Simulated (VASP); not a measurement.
# Band-edge properties of Rb2O, part 10 of 10

Aim: the gap of Rb2O, the masses at its band edges and their response to strain. The start is a computed cell from the Materials Project.

VASP 6.6.1, plane waves and PAW; the level of theory is named at each step.

So far. Step 24 (Bands of the strained cell): The run ends at a pressure of -1.55 GPa, with forces up to 6.6e-4 eV/Å.

## (26) Orbitals for bands with HSE06

This step: PBE; plane waves and PAW (Rb_sv, O) (VASP 6.6.1).

The hybrid starts from PBE orbitals, which saves many expensive cycles.

The input, INCAR:

```
SYSTEM = Rb2O
PREC = Accurate
ENCUT = 520
EDIFF = 1E-05
NELM = 100
ISMEAR = 0
SIGMA = 0.02
LREAL = .FALSE.
ALGO = Normal
GGA = PE
NBANDS = 18
LORBIT = 11
LWAVE = .TRUE.
LCHARG = .FALSE.
KPAR = 4
```

The input, POSCAR:

```
Rb2O
1.0
    2.1624879810      1.2485130180      5.9389880000
   -2.1624879810      1.2485130180      5.9389880000
    0.0000000000     -2.4970260360      5.9389880000
Rb O
2 1
Direct
    0.2671446482      0.2671446482      0.2671446482
    0.7328553518      0.7328553518      0.7328553518
    0.0000000000      0.0000000000      0.0000000000
```

The input, KPOINTS:

```
Automatic mesh
0
Gamma
4 4 4
0 0 0
```

PAW data sets: Rb_sv and O (LDA family, release 64).

The run is started by

```
$ mpirun -np 4 vasp_std
```

The program printed:

```text
[banner, memory and clock lines left out]
running    4 mpi-ranks, on    1 nodes
 distrk:  each k-point on    1 cores,    4 groups
 distr:  one band on    1 cores,    1 groups

 POSCAR found type information on POSCAR RbO
 POSCAR found :  2 types and       3 ions
|                                                                             |
|               ----> ADVICE to this user running VASP <----                  |
|                                                                             |
|     You enforced a specific xc type in the INCAR file but a different       |
|     [... a line on the potential file left out ...]
|     I HOPE YOU KNOW WHAT YOU ARE DOING!                                     |
|                                                                             |

 LDA part: xc-table for (Slater+PW92), standard interpolation
 POSCAR, INCAR and KPOINTS ok, starting setup
 FFT: planning ... GRIDC
 FFT: planning ... GRID_SOFT
 FFT: planning ... GRID
 WAVECAR not read
 entering main loop
       N       E                     dE             d eps       ncg     rms          rms(c)
DAV:   1     0.137054853747E+03    0.13705E+03   -0.10899E+04   468   0.115E+03
DAV:   2    -0.471836201012E+01   -0.14177E+03   -0.13787E+03   616   0.237E+02
DAV:   3    -0.154546375332E+02   -0.10736E+02   -0.10710E+02   724   0.641E+01
DAV:   4    -0.155991318515E+02   -0.14449E+00   -0.14443E+00   644   0.682E+00
DAV:   5    -0.156020446501E+02   -0.29128E-02   -0.29127E-02   670   0.701E-01    0.120E+01
DAV:   6    -0.100296762589E+02    0.55724E+01   -0.35636E+01   488   0.271E+01    0.857E+00
DAV:   7    -0.970432677787E+01    0.32535E+00   -0.26242E+00   512   0.857E+00    0.371E+00
DAV:   8    -0.947940306836E+01    0.22492E+00   -0.95073E-01   602   0.481E+00    0.109E+00
DAV:   9    -0.947872540185E+01    0.67767E-03   -0.25028E-01   506   0.179E+00    0.512E-01
DAV:  10    -0.948741565934E+01   -0.86903E-02   -0.14045E-01   502   0.137E+00    0.435E-01
DAV:  11    -0.948794102876E+01   -0.52537E-03   -0.13993E-01   508   0.109E+00    0.393E-01
DAV:  12    -0.948379979060E+01    0.41412E-02   -0.20411E-02   492   0.529E-01    0.101E-01
DAV:  13    -0.948378032090E+01    0.19470E-04   -0.38379E-03   526   0.231E-01    0.414E-02
DAV:  14    -0.948383441086E+01   -0.54090E-04   -0.12247E-03   526   0.126E-01    0.433E-02
DAV:  15    -0.948378943972E+01    0.44971E-04   -0.28798E-04   492   0.596E-02    0.515E-03
DAV:  16    -0.948379184960E+01   -0.24099E-05   -0.32753E-05   414   0.233E-02
   1 F= -.94837918E+01 E0= -.94837918E+01  d E =-.923794E-38
 writing wavefunctions
```

Elapsed: 13 s, on 4 MPI ranks of Intel Xeon 6975P-C (Granite Rapids), shared host; peak memory 1.3 GiB.

Parts of OUTCAR (step 26):

```text
   k-points           NKPTS =     13   k-points in BZ     NKDIM =     13   number of bands    NBANDS=     18

   NELECT =      24.0000    total number of electrons

 E-fermi :   0.6552

 k-point     1 :       0.0000    0.0000    0.0000
  band No.  band energies     occupation
    ...
      8      -9.8349      2.00000
      9      -9.8349      2.00000
     10      -0.3262      2.00000
     11       0.0119      2.00000
     12       0.0119      2.00000
     13       0.9229      0.00000
     14       5.1064      0.00000
     15       6.0979      0.00000
     16       6.0979      0.00000
     17       7.3707      0.00000
    ...

  Total        0.5631008      0.5631008      0.7042509      0.0000000      0.0000000      0.0000000
  in kB        9.3774825      9.3774825     11.7280958      0.0000000      0.0000000      0.0000000
  external PRESSURE =      10.1610203 kB  Pullay stress =       0.0000000 kB

 POSITION                                       TOTAL-FORCE (eV/Angst)
 -----------------------------------------------------------------------------------
      0.00000      0.00000      4.75971         0.000000     -0.000000     -0.332299
      0.00000      0.00000     13.05726         0.000000      0.000000      0.332299
      0.00000      0.00000      0.00000         0.000000      0.000000      0.000000
 -----------------------------------------------------------------------------------
    total drift:                               -0.000000     -0.000000      0.000000

  FREE ENERGIE OF THE ION-ELECTRON SYSTEM (eV)
  ---------------------------------------------------
  free  energy   TOTEN  =        -9.4837918496 eV

  energy  without entropy=       -9.4837918496  energy(sigma->0) =       -9.48379185

[... 6 parts as in an earlier step ...]

[... 10 further parts left out ...]
```

The PAW data sets were made with LDA, a small mismatch for this functional.

This step gave:

```yaml
scf_cycles: 16
bands: 18
irreducible_k_points: 13
free_energy_toten: -9.484 eV
fermi_energy: 0.6552 eV
pressure: 1.016 GPa
gap_on_the_k_mesh: 0.4466 eV
least_direct_gap_on_the_k_mesh: 0.911 eV
```

Force by atom:

| atom | x (eV/Å) | y (eV/Å) | z (eV/Å) | size |
| --- | --- | --- | --- | --- |
| Rb1 | 0.000 | 0.000 | -0.332 | 0.332 |
| Rb2 | 0.000 | 0.000 | 0.332 | 0.332 |
| O3 | 0.000 | 0.000 | 0.000 | 0.000 |

At this level the gap is 0.45 eV on the k-mesh of the self-consistent run, which can miss the band edges.

## (27) Bands with HSE06

This step: HSE06; plane waves and PAW (Rb_sv, O) (VASP 6.6.1).

A quarter of screened exact exchange corrects much of the semilocal gap error; its cost forces a coarser mesh.

The input, INCAR:

```
SYSTEM = Rb2O
PREC = Accurate
ENCUT = 520
EDIFF = 1E-06
NELM = 100
ISMEAR = 0
SIGMA = 0.02
LREAL = .FALSE.
ALGO = Normal
LHFCALC = .TRUE.
AEXX = 0.25
GGA = PE
HFSCREEN = 0.2
LASPH = .TRUE.
NBANDS = 18
PRECFOCK = Fast
LORBIT = 11
LWAVE = .FALSE.
LCHARG = .FALSE.
KPAR = 4
ISIF = 2
```

POSCAR is that of step 26.

KPOINTS is that of step 26.

The input, KPOINTS_OPT:

```
Line mode
8
Line-mode
Reciprocal
  0.00000000   0.00000000   0.00000000 GAMMA
  0.50000000   0.00000000   0.00000000 L

  0.50000000   0.00000000   0.00000000 L
  0.50000000   0.19612919  -0.19612919 B1

  0.80387081   0.50000000   0.19612919 B
  0.50000000   0.50000000   0.50000000 Z

  0.50000000   0.50000000   0.50000000 Z
  0.00000000   0.00000000   0.00000000 GAMMA

  0.00000000   0.00000000   0.00000000 GAMMA
  0.34806460   0.00000000  -0.34806460 X

  0.65193540   0.34806460   0.00000000 Q
  0.50000000   0.50000000   0.00000000 F

  0.50000000   0.50000000   0.00000000 F
  0.65193540   0.65193540   0.19612919 P1

  0.65193540   0.65193540   0.19612919 P1
  0.50000000   0.50000000   0.50000000 Z

  0.50000000   0.00000000   0.00000000 L
  0.80387081   0.34806460   0.34806460 P
```

The WAVECAR or CHGCAR of an earlier step is read.

The run is started by

```
$ mpirun -np 4 vasp_std
```

The program printed:

```text
[banner, memory and clock lines left out]
running    4 mpi-ranks, on    1 nodes
 distrk:  each k-point on    1 cores,    4 groups
 distr:  one band on    1 cores,    1 groups

 POSCAR found type information on POSCAR RbO
 POSCAR found :  2 types and       3 ions
 [... a notice as in an earlier step ...]

 LDA part: xc-table for (Slater+PW92), standard interpolation
 found WAVECAR, reading the header
 POSCAR, INCAR and KPOINTS ok, starting setup
 FFT: planning ... GRIDC
 FFT: planning ... GRID_SOFT
 FFT: planning ... GRID
 reading WAVECAR
 the WAVECAR file was read successfully
 initial charge from wavefunction
 entering main loop
       N       E                     dE             d eps       ncg     rms          rms(c)
DAV:   1    -0.116018354567E+02   -0.11602E+02   -0.10711E+00   478   0.604E+00    0.155E+00
DAV:   2    -0.115811657357E+02    0.20670E-01   -0.11427E-01   598   0.173E+00    0.790E-01
DAV:   3    -0.115814638915E+02   -0.29816E-03   -0.20654E-02   578   0.574E-01    0.553E-01
DAV:   4    -0.115796975335E+02    0.17664E-02   -0.49848E-03   522   0.406E-01    0.328E-01
DAV:   5    -0.115796089644E+02    0.88569E-04   -0.98628E-04   548   0.190E-01    0.215E-01
DAV:   6    -0.115794948895E+02    0.11407E-03   -0.46388E-04   632   0.931E-02    0.130E-01
DAV:   7    -0.115795209781E+02   -0.26089E-04   -0.10104E-04   498   0.563E-02    0.862E-02
DAV:   8    -0.115795402960E+02   -0.19318E-04   -0.34290E-05   488   0.399E-02    0.565E-02
DAV:   9    -0.115795566763E+02   -0.16380E-04   -0.11221E-05   484   0.227E-02    0.368E-02
DAV:  10    -0.115795670941E+02   -0.10418E-04   -0.63115E-06   486   0.142E-02    0.237E-02
DAV:  11    -0.115795739697E+02   -0.68756E-05   -0.29129E-06   396   0.999E-03    0.154E-02
DAV:  12    -0.115795781076E+02   -0.41379E-05   -0.15572E-06   384   0.803E-03    0.102E-02
DAV:  13    -0.115795805449E+02   -0.24373E-05   -0.84773E-07   380   0.571E-03    0.674E-03
DAV:  14    -0.115795819642E+02   -0.14193E-05   -0.48901E-07   380   0.403E-03    0.445E-03
DAV:  15    -0.115795827851E+02   -0.82092E-06   -0.27211E-07   376   0.289E-03
   1 F= -.11579583E+02 E0= -.11579583E+02  d E =-.161297E-47
 Start KPOINTS_OPT (optional k-point list driver)
k-point batch [1-13\72]
       N       E                     dE             ncg
DAV:   1    -0.182159296838E+04   -0.79538E+04      468
DAV:   2    -0.354766963040E+04   -0.17261E+04      548
DAV:   3    -0.375293094778E+04   -0.20526E+03      670
DAV:   4    -0.376081051947E+04   -0.78796E+01      662
DAV:   5    -0.376100901582E+04   -0.19850E+00      686
DAV:   6    -0.376101182659E+04   -0.28108E-02      646
DAV:   7    -0.376101187363E+04   -0.47040E-04      684
DAV:   8    -0.376101187450E+04   -0.87434E-06      506
[...]
k-point batch [66-72\72]
       N       E                     dE             ncg
DAV:   1     0.117501277994E+04   -0.56626E+04      252
DAV:   2     0.273415516302E+03   -0.90160E+03      312
DAV:   3     0.164189492016E+03   -0.10923E+03      340
DAV:   4     0.159642607386E+03   -0.45469E+01      354
DAV:   5     0.159527626390E+03   -0.11498E+00      368
DAV:   6     0.159526191914E+03   -0.14345E-02      360
DAV:   7     0.159526170838E+03   -0.21076E-04      368
DAV:   8     0.159526170500E+03   -0.33804E-06      280
```

Run time: 29 min. Hardware: 4 MPI ranks; peak memory 1.8 GiB.

From OUTCAR (step 27):

```text
   k-points           NKPTS =     13   k-points in BZ     NKDIM =     64   number of bands    NBANDS=     18

   NELECT =      24.0000    total number of electrons

  exchange ACFDT corr.  =         0.00000000  see jH, gK, PRB 81, 115126

 E-fermi :  -0.0905

 k-point     1 :       0.0000    0.0000    0.0000
  band No.  band energies     occupation
    ...
      8     -11.1976      2.00000
      9     -11.1976      2.00000
     10      -1.0842      2.00000
     11      -0.8275      2.00000
     12      -0.8275      2.00000
     13       1.1630      0.00000
     14       5.6023      0.00000
     15       6.6424      0.00000
     16       6.6424      0.00000
     17       7.8840      0.00000
    ...

  Total        0.1102458      0.1102458      0.2933894     -0.0000000      0.0000000      0.0000000
  in kB        1.8359556      1.8359556      4.8858998     -0.0000000      0.0000000      0.0000000
  external PRESSURE =       2.8526036 kB  Pullay stress =       0.0000000 kB

 POSITION                                       TOTAL-FORCE (eV/Angst)
 -----------------------------------------------------------------------------------
      0.00000      0.00000      4.75971         0.000000      0.000000     -0.195433
      0.00000      0.00000     13.05726         0.000000      0.000000      0.195433
      0.00000      0.00000      0.00000         0.000000      0.000000     -0.000000
 -----------------------------------------------------------------------------------
    total drift:                                0.000000      0.000000      0.000000

  FREE ENERGIE OF THE ION-ELECTRON SYSTEM (eV)
  ---------------------------------------------------
  free  energy   TOTEN  =       -11.5795827851 eV

  energy  without entropy=      -11.5795827851  energy(sigma->0) =      -11.57958279

[... 7 parts as in an earlier step ...]

[... 9 further parts left out ...]
```

The k-mesh is coarse for exact exchange; levels may shift by about 0.1 eV on a finer one.

Numbers from this step:

| Property | Result |
| --- | --- |
| SCF cycles | 15 |
| free energy (TOTEN) | -11.58 eV |
| Fermi energy | -0.0905 eV |
| pressure | 0.2853 GPa |
| least gap on mesh and path | 1.456 eV |
| least direct gap on mesh and path | 1.990 eV |

Electronic bands along the path, in eV, zero at the valence-band top; v1 is the highest filled band, c1 the lowest empty one:

| point | v3 | v2 | v1 | c1 | c2 | c3 | c4 |
| --- | --- | --- | --- | --- | --- | --- | --- |
| Γ | -0.79 | -0.53 | -0.53 | 1.46 | 5.90 | 6.94 | 6.94 |
| 0.43 of the way | -0.67 | -0.49 | -0.39 | 2.30 | 5.76 | 6.29 | 7.11 |
| L | -0.55 | -0.18 | -0.05 | 3.79 | 4.48 | 5.84 | 7.16 |
| 0.43 of the way | -0.42 | -0.21 | -0.09 | 3.85 | 4.52 | 6.07 | 6.32 |
| B1 | -0.31 | -0.27 | -0.12 | 4.07 | 4.76 | 4.99 | 6.69 |
| jump to B | -0.31 | -0.27 | -0.12 | 4.07 | 4.76 | 4.99 | 6.69 |
| 0.57 of the way | -0.68 | -0.49 | -0.33 | 3.07 | 5.55 | 5.65 | 6.42 |
| Z | -0.93 | -0.52 | -0.52 | 2.91 | 4.62 | 6.55 | 7.62 |
| 0.43 of the way | -0.88 | -0.52 | -0.52 | 2.18 | 5.42 | 6.88 | 7.31 |
| Γ | -0.79 | -0.53 | -0.53 | 1.46 | 5.90 | 6.94 | 6.94 |
| 0.43 of the way | -0.60 | -0.55 | -0.28 | 2.56 | 5.77 | 6.19 | 6.54 |
| X | -0.30 | -0.25 | -0.13 | 4.06 | 4.72 | 5.06 | 6.73 |
| jump to Q | -0.30 | -0.25 | -0.13 | 4.06 | 4.72 | 5.06 | 6.73 |
| 0.43 of the way | -0.53 | -0.22 | -0.05 | 3.90 | 4.74 | 5.00 | 7.02 |
| F | -0.70 | -0.19 | 0.00 | 3.70 | 4.60 | 5.18 | 7.21 |
| 0.57 of the way | -0.68 | -0.19 | -0.01 | 3.69 | 4.60 | 5.23 | 7.15 |
| P1 | -0.66 | -0.20 | -0.02 | 3.67 | 4.62 | 5.33 | 7.06 |
| 0.43 of the way | -0.70 | -0.34 | -0.33 | 3.12 | 5.33 | 5.99 | 6.14 |
| Z | -0.93 | -0.52 | -0.52 | 2.91 | 4.62 | 6.55 | 7.62 |
| jump to L | -0.55 | -0.18 | -0.05 | 3.79 | 4.48 | 5.84 | 7.16 |
| 0.43 of the way | -0.57 | -0.19 | -0.04 | 3.76 | 4.51 | 5.71 | 7.06 |
| P | -0.66 | -0.20 | -0.02 | 3.67 | 4.62 | 5.33 | 7.06 |

Of the projections kept (Rb, O), the largest for each band there; the rest of the weight can lie on other orbitals:

| point | v3 | v2 | v1 | c1 | c2 | c3 | c4 |
| --- | --- | --- | --- | --- | --- | --- | --- |
| Γ | O 0.94 | O 0.92 | O 0.92 | Rb 0.85 | O 0.55 | Rb 1.00 | Rb 1.00 |
| L | O 0.92 | O 0.91 | O 0.91 | Rb 0.84 | Rb 0.97 | Rb 0.99 | Rb 0.61 |
| B1 | O 0.91 | O 0.90 | O 0.92 | Rb 0.96 | Rb 0.93 | Rb 0.73 | Rb 0.93 |
| B | O 0.91 | O 0.90 | O 0.92 | Rb 0.96 | Rb 0.93 | Rb 0.73 | Rb 0.93 |
| Z | O 0.92 | O 0.92 | O 0.92 | O 0.56 | Rb 0.76 | Rb 0.75 | Rb 1.00 |
| Γ | O 0.94 | O 0.92 | O 0.92 | Rb 0.85 | O 0.55 | Rb 1.00 | Rb 1.00 |

The electronic bands as a text plot (rows in eV, shown from -0.9 to 6.1 only; labels by their first letter):

```
    6.0 |++  ++   +++        +      ++++                ++ +
    5.7 |  +++++++   +    +++      +    +++++          +  +   ++
    5.4 |                ++++     +          ++      ++ +++     +
    5.1 |      +      ++++   +   +          +  + ++++  +   +
    4.8 |       +      ++     + +            +++++    +     +
    4.5 |        ++++++        +                  ++++       ++++
    4.2 |
    3.9 |        ++++++++                    +++++
    3.6 |       +        +                        +++++       +++
    3.3 |                 ++                +          +
    3.1 |      +            ++++          ++            ++++++
    2.8 |    ++                 +
    2.5 |                        +       +
    2.2 |   +                     +     +
    1.9 |  +
    1.6 |++                        +++++
    1.3 |
    1.0 |
    0.7 |
    0.4 |
    0.1 |                                         ****        ***
   -0.2 |    ****************            *****************    ***
   -0.5 |****  ******   *********************   **      ********
   -0.8 |******             *************         ************  *
         Γ       L    B|B       Z    Γ        X|Q  F P      Z|L P
```

Force by atom:

| atom | x (eV/Å) | y (eV/Å) | z (eV/Å) | size |
| --- | --- | --- | --- | --- |
| Rb1 | 0.000 | 0.000 | -0.195 | 0.195 |
| Rb2 | 0.000 | 0.000 | 0.195 | 0.195 |
| O3 | 0.000 | 0.000 | 0.000 | 0.000 |

At this level the gap is 1.46 eV. The largest force, 0.20 eV/Å, shows that the atoms would still move at this level, mesh and basis.

## (28) Results

| Item | Value |
| --- | --- |
| gap, LDA | 0.357 eV |
| gap with spin-orbit coupling | 0.355 eV |
| gap, HSE06 without spin-orbit coupling | 1.46 eV |
| electron masses, over edge bands and x, y, z, with spin-orbit coupling | 0.31 to 0.38 electron masses |
| hole masses, over edge bands and x, y, z, with spin-orbit coupling | 1.7 to 9.4 electron masses |

**Reading.** In this R-3m structure, which need not be the stable phase, the LDA gap is 0.36 eV and indirect; the smallest direct gap is 0.84 eV. Spin-orbit coupling changes the gap by -0.00 eV. HSE06, on a coarser mesh, gives 1.46 eV, 1.10 eV more. The two step lengths give masses within 1 % of each other, so the edges are near parabolic along x, y and z; other directions were not tested. Stretching all axes by 0.5 % moves the gap by -11 meV. Where a small direct gap sets a mass, a semilocal functional that makes the gap too small makes the mass too light; phonons, excitons and temperature are left out.

[Lines on the potential files, build, host, timing and source positions are cut from VASP's logs without a mark.]

[Logs are printed without paths, hosts, clocks, repeated set-up lines and the standing remarks that a program may print on its own settings, such as how far it seeks lower states.]

[Hosts, paths, dates, database ids (printed as entryN), source tags and the programs' standing remarks are cut or masked in the printed files.]

[In band tables of VASP the shares of atoms and orbitals are scaled to a sum of 1 inside the atoms' spheres.]
